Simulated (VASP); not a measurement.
# MoRh (P-6m2) in VASP: a series of runs

MoRh is run at these levels: r2SCAN; tasks: single point, relaxation of cell and atoms.

Everything below comes from runs of VASP 6.6.1. Logs are shortened: lines on timing, memory, paths and dates and some standing lists are left out, and cuts for length are marked.

**1. The cell of the first run**

Symmetry: P-6m2, No. 187, hexagonal system. Conventional cell: a = 2.755 Å, b = 2.755 Å, c = 4.430 Å, α = 90.00°, β = 90.00°, γ = 120.00°. Mo (site symmetry -6m2) has 6 Rh at 2.73 Å and 6 Mo at 2.75 Å within 3.6 Å. Rh (site symmetry -6m2) has 6 Mo at 2.73 Å and 6 Rh at 2.75 Å within 3.6 Å.

**2. Single point, r2SCAN**

Input file POSCAR:

```
MoRh
1.0
    2.7549588579     -0.0000002845      0.0000000000
   -1.3774791826      2.3858644996      0.0000000000
    0.0000000000      0.0000000000      4.4297522932
Mo Rh
1 1
Direct
    0.0000000000      0.0000000000      0.5000000000
    0.3333333333      0.6666666667      0.0000000000
```

Input file INCAR.step1:

```
ALGO = Normal ; EDIFF = 1E-4
ENCUT = 520 ; GGA = PE
ISMEAR = 1 ; LASPH = T
LCHARG = F ; LREAL = F
LWAVE = T ; NBANDS = 22
NELM = 80 ; PREC = Accurate
SIGMA = 0.1
```

Input file INCAR.step2:

```
ALGO = Normal ; EDIFF = 1E-6
ENCUT = 520 ; ISIF = 2
ISMEAR = 1 ; ISTART = 1
LASPH = T ; LCHARG = T
LELF = T ; LMIXTAU = T
LREAL = F ; LVHAR = T
LWAVE = F ; METAGGA = R2SCAN
NBANDS = 22 ; NELM = 80
PREC = Accurate ; SIGMA = 0.1
```

Input file KPOINTS:

```
k-points
0
Gamma
  7 7 4
```

Potentials or basis: VASP PAW PBE potentials, release 64 (Mo_sv, Rh_pv).

Started as:

```
$ cat potpaw_PBE.64/Mo_sv/POTCAR potpaw_PBE.64/Rh_pv/POTCAR > POTCAR
$ cp INCAR.step1 INCAR
$ mpirun -np 1 vasp_std > vasp.out
$ cp INCAR.step2 INCAR
$ mpirun -np 1 vasp_std > vasp.out
```

OUTCAR:

```text
EDIFF = 1E-6
   ENCUT = 520
   ISIF = 2
   ISMEAR = 1
   ISTART = 1
   LASPH = T
   LREAL = F
   METAGGA = R2SCAN
   NELM = 80
   PREC = Accurate

 ion  position               nearest neighbor table
   1  0.000  0.000  0.500-   2 2.73   2 2.73   2 2.73   2 2.73   2 2.73   2 2.73
   2  0.333  0.667  0.000-   1 2.73   1 2.73   1 2.73   1 2.73   1 2.73   1 2.73

  LATTYP: Found a hexagonal cell.
 ALAT       =     2.7549588579
 C/A-ratio  =     1.6079195813

  Lattice vectors:

 A1 = (   2.7549588579,  -0.0000002845,   0.0000000000)
 A2 = (  -1.3774791826,   2.3858644996,   0.0000000000)
 A3 = (   0.0000000000,   0.0000000000,   4.4297522932)

Analysis of symmetry for initial positions (statically):
=====================================================================
 Subroutine PRICEL returns:
 Original cell was already a primitive cell.

 Routine SETGRP: Setting up the symmetry group for a
 hexagonal supercell.

 Subroutine GETGRP returns: Found 12 space group operations
 (whereof 12 operations were pure point group operations)
 out of a pool of 24 trial point group operations.

The static configuration has the point symmetry D_3h.

Analysis of symmetry for dynamics (positions and initial velocities):
=====================================================================
 Subroutine PRICEL returns:
 Original cell was already a primitive cell.

 Routine SETGRP: Setting up the symmetry group for a
 hexagonal supercell.

 Subroutine GETGRP returns: Found 12 space group operations
 (whereof 12 operations were pure point group operations)
 out of a pool of 24 trial point group operations.

The dynamic configuration has the point symmetry D_3h.

 Subroutine INISYM returns: Found 12 space group operations
 (whereof 12 operations are pure point group operations),
 and found     1 'primitive' translations

----------------------------------------------------------------------------------------

                                     Primitive cell

  volume of cell :      29.1166

  direct lattice vectors                    reciprocal lattice vectors
     2.754958858 -0.000000284  0.000000000     0.362981849  0.209567618  0.000000000
    -1.377479183  2.385864500  0.000000000     0.000000043  0.419135311  0.000000000
     0.000000000  0.000000000  4.429752293     0.000000000  0.000000000  0.225746257

  length of vectors
     2.754958858  2.754958858  4.429752293     0.419135311  0.419135311  0.225746257

  position of ions in fractional coordinates (direct lattice)
     0.000000000  0.000000000  0.500000000
     0.333333333  0.666666667  0.000000000

  ion indices of the primitive-cell ions
   primitive index   ion index
                 1           1
                 2           2

----------------------------------------------------------------------------------------

 KPOINTS: k-points

Automatic generation of k-mesh.
 Grid dimensions read from file:
 generate k-points for:    7    7    4

 Generating k-lattice:

  Cartesian coordinates                     Fractional coordinates (reciprocal lattice)
     0.051854550  0.029938231  0.000000000     0.142857143  0.000000000  0.000000000
     0.000000006  0.059876473  0.000000000     0.000000000  0.142857143  0.000000000
     0.000000000  0.000000000  0.056436564     0.000000000  0.000000000  0.250000000

  Length of vectors
     0.059876473  0.059876473  0.056436564

  Shift w.r.t. Gamma in fractional coordinates (k-lattice)
     0.000000000  0.000000000  0.000000000

 Subroutine IBZKPT returns following result:
 ===========================================

 Found     24 irreducible k-points:

 Following reciprocal coordinates:
            Coordinates               Weight
  0.000000  0.000000  0.000000      1.000000
  0.142857 -0.000000  0.000000      6.000000
  0.285714 -0.000000  0.000000      6.000000
  0.428571 -0.000000  0.000000      6.000000
  0.142857  0.142857  0.000000      6.000000
  0.285714  0.142857  0.000000     12.000000
[... 16 lines left out ...]
  0.428571  0.142857  0.500000      6.000000
  0.285714  0.285714  0.500000      6.000000
   k-points           NKPTS =     24   k-points in BZ     NKDIM =     24   number of bands    NBANDS=     22
   number of dos      NEDOS =    301   number of ions     NIONS =      2
   total plane-waves  NPLWV =  14400
   dimension x,y,z NGX =    20 NGY =   20 NGZ =   36
   dimension x,y,z NGXF=    40 NGYF=   40 NGZF=   72
   ions per type =               1   1
   NGX,Y,Z   is equivalent  to a cutoff of  12.07, 12.07, 13.51 a.u.
   NGXF,Y,Z  is equivalent  to a cutoff of  24.14, 24.14, 27.02 a.u.
 SYSTEM =  unknown system
   PREC   = accura    normal or accurate (medium, high low for compatibility)
   ISTART =      1    job   : 0-new  1-cont  2-samecut
   ICHARG =      0    charge: 1-file 2-atom 10-const
   ISPIN  =      1    spin polarized calculation?
   LNONCOLLINEAR =      F non collinear calculations
   LSORBIT =      F    spin-orbit coupling
   LASPH  =      T    aspherical Exc in radial PAW
   ENCUT  =  520.0 eV  38.22 Ry    6.18 a.u.   5.12  5.12  8.24*2*pi/ulx,y,z
   NELM   =     80;   NELMIN=  2; NELMDL=  0     # of ELM steps
   EDIFF  = 0.1E-05   stopping-criterion for ELM
   LREAL  =      F    real-space projection
   EDIFFG = 0.1E-04   stopping-criterion for IOM
   NSW    =      0    number of steps for IOM
   IBRION =     -1    ionic relax: 0-MD 1-quasi-New 2-CG
   NFREE  =      0    steps in history (QN), initial steepest desc. (CG)
   ISIF   =      2    stress and relaxation
   ISYM   =      2    0-nonsym 1-usesym 2-fastsym
   POTIM  = 0.5000    time-step for ionic-motion
   TEBEG  =    0.0;   TEEND  =   0.0 temperature during run
   PSTRESS=    0.0 pullay stress
   NELECT =      29.0000    total number of electrons
   NUPDOWN=      -1.0000    fix difference up-down
   EMIN   =  10.00;   EMAX   =-10.00  energy-range for DOS
   EFERMI =   0.00;   METHOD = LEGACY
   ISMEAR =     1;   SIGMA  =   0.10  broadening in eV -4-tet -1-fermi 0-gaus
   EFERMI_NEDOS =   21; number of points for ismear=-14 and -15
   IALGO  =     38    algorithm
   IMIX   =      4    mixing-type and parameters
     AMIX     =   0.40;   BMIX     =  1.00
     AMIX_MAG =   1.60;   BMIX_MAG =  1.00
  volume/ion in A,a.u.               =      14.56        98.24
  Fermi-wavevector in a.u.,A,eV,Ry     =   1.634911  3.089533 36.367465  2.672933
  Thomas-Fermi vector in A             =   2.726471
   LORBIT       =      0    0 simple, 1 ext, 2 COOP (PROOUT), +10 PAW based schemes
   METAGGA = R2SCAN    functional components
   LHFCALC =     F    Hartree Fock is set to
   AEXX    =    0.0000 exact exchange contribution
   IVDW    =     0    specifies the selected vdW correction
   LEPSILON=     F    determine dielectric tensor
   LRPA    =     F    only Hartree local field effects (RPA)
 non-spin polarized calculation
 Methfessel and Paxton  Order N= 1 SIGMA  =   0.10
  energy-cutoff  :      520.00
  volume of cell :       29.12
 maximum number of plane-waves:       808
   NGX = 11   NGY = 11   NGZ = 17

 number of electron      29.0000006 magnetization

 Free energy of the ion-electron system (eV)
  ---------------------------------------------------
  ext. energy  EPLUGINS =         0.00000000
  ---------------------------------------------------
  free energy    TOTEN  =       -50.39231899 eV

  energy without entropy =      -50.39419405  energy(sigma->0) =      -50.39294401

 E-fermi :  12.2445     XC(G=0): -14.9740

 val. band max:       12.1888404596   @ k =   0.0000   0.0000   0.2500
 cond. band min:      12.3149667086   @ k =   0.4286  -0.0000   0.2500
 fundamental gap:      0.1261262490
 Fermi energy:        12.2444676062

 k-point     1 :       0.0000    0.0000    0.0000
  band No.  band energies     occupation
      1     -50.6822      2.00000
      2     -36.0551      2.00000
      3     -35.7394      2.00000
      4     -35.7394      2.00000
      5     -24.1032      2.00000
      6     -23.2507      2.00000
[... 14 lines left out ...]
     21      26.8626      0.00000
     22      29.4692      0.00000

 k-point     2 :       0.1429   -0.0000    0.0000
  band No.  band energies     occupation
      1     -50.6409      2.00000
      2     -36.0398      2.00000
      3     -35.8298      2.00000
      4     -35.7612      2.00000
      5     -24.0712      2.00000
      6     -23.5185      2.00000
[... 14 lines left out ...]
     21      28.2077      0.00000
     22      29.5854      0.00000

 k-point     3 :       0.2857   -0.0000    0.0000
  band No.  band energies     occupation
      1     -50.5468      2.00000
      2     -36.0298      2.00000
      3     -36.0054      2.00000
      4     -35.8098      2.00000
      5     -24.0959      2.00000
      6     -23.9984      2.00000
[... 14 lines left out ...]
     21      25.5481      0.00000
     22      28.3592      0.00000

 k-point     4 :       0.4286   -0.0000    0.0000
  band No.  band energies     occupation
      1     -50.4700      2.00000
      2     -36.1873      2.00000
      3     -35.9778      2.00000
      4     -35.8486      2.00000
      5     -24.5377      2.00000
      6     -23.9389      2.00000
[... 14 lines left out ...]
     21      23.5154      0.00000
     22      26.0585      0.00000

 k-point     5 :       0.1429    0.1429    0.0000
  band No.  band energies     occupation
      1     -50.5731      2.00000
      2     -36.0150      2.00000
      3     -35.9620      2.00000
      4     -35.8094      2.00000
      5     -24.0187      2.00000
      6     -23.9007      2.00000
[... 417 lines left out ...]
 k-point    22 :       0.2857    0.1429    0.5000
  band No.  band energies     occupation
      1     -50.4874      2.00000
      2     -36.1192      2.00000
      3     -35.9833      2.00000
      4     -35.8789      2.00000
      5     -24.3212      2.00000
      6     -23.9508      2.00000
[... 14 lines left out ...]
     21      26.7094      0.00000
     22      27.9033      0.00000

 k-point    23 :       0.4286    0.1429    0.5000
  band No.  band energies     occupation
      1     -50.4483      2.00000
      2     -36.1863      2.00000
      3     -35.9736      2.00000
      4     -35.9107      2.00000
      5     -24.5052      2.00000
      6     -23.9102      2.00000
[... 14 lines left out ...]
     21      24.3686      0.00000
     22      27.2194      0.00000

 k-point    24 :       0.2857    0.2857    0.5000
  band No.  band energies     occupation
      1     -50.4388      2.00000
      2     -36.1230      2.00000
      3     -36.0003      2.00000
      4     -35.9711      2.00000
      5     -24.3307      2.00000
      6     -23.9901      2.00000
[... 14 lines left out ...]
     21      24.4055      0.00000
     22      24.9016      0.00000

------------------------ aborting loop because EDIFF is reached ----------------------------------------

  FORCE on cell =-STRESS in cart. coord.  units (eV):
  Direction    XX          YY          ZZ          XY          YZ          ZX
  --------------------------------------------------------------------------------------
  -------------------------------------------------------------------------------------
  Total        0.2044997      0.2044997      0.1480167     -0.0000000      0.0000000      0.0000000
  in kB       11.2528590     11.2528590      8.1448084     -0.0000000      0.0000000      0.0000000
  external PRESSURE =      10.2168421 kB  Pullay stress =       0.0000000 kB

 VOLUME and BASIS-vectors are now :
 -----------------------------------------------------------------------------
  energy-cutoff  :      520.00
  volume of cell :       29.12
      direct lattice vectors                 reciprocal lattice vectors
     2.754958858 -0.000000284  0.000000000     0.362981849  0.209567618  0.000000000
    -1.377479183  2.385864500  0.000000000     0.000000043  0.419135311  0.000000000
     0.000000000  0.000000000  4.429752293     0.000000000  0.000000000  0.225746257

 POSITION                                       TOTAL-FORCE (eV/Angst)
 -----------------------------------------------------------------------------------
      0.00000      0.00000      2.21488         0.000000      0.000000      0.000000
      0.00000      1.59058      0.00000         0.000000     -0.000000      0.000000
 -----------------------------------------------------------------------------------
    total drift:                               -0.000000      0.000000     -0.000000

  FREE ENERGIE OF THE ION-ELECTRON SYSTEM (eV)
  ---------------------------------------------------
  free  energy   TOTEN  =       -50.3923189887 eV

  energy  without entropy=      -50.3941940525  energy(sigma->0) =      -50.39294401
```

Run time: 38 s. Hardware: 1 thread of AMD EPYC 9R45 (Zen 5), shared host; peak memory 0.12 GiB.

Results:

| Item | Value |
| --- | --- |
| Free energy | -50.3923 eV |
| Pressure | 1.0 GPa |
| Band gap on the k mesh | zero (an odd number of electrons rules out a gap without spin polarisation) |

Levels at points of the mesh, in eV from the Fermi level:
| k point | band 11 | band 12 | band 13 | band 14 | band 15 | band 16 | band 17 | band 18 | band 19 | band 20 |
| --- | --- | --- | --- | --- | --- | --- | --- | --- | --- | --- |
| (0.00, 0.00, 0.00) | -2.90 | -2.14 | -1.57 | -1.57 | -0.56 | -0.56 | 1.25 | 2.73 | 2.73 | 10.72 |
| (0.00, 0.00, 0.50) | -3.06 | -3.06 | -2.08 | -2.08 | -1.78 | 0.46 | 0.46 | 2.64 | 2.64 | 14.06 |

Caveat: the k points lie up to 0.38 Å⁻¹ apart, too coarse for converged energies and pressures of a metal; the PAW data sets were made with another functional, which shifts forces and pressure a little.

[end of part 1 of 2]
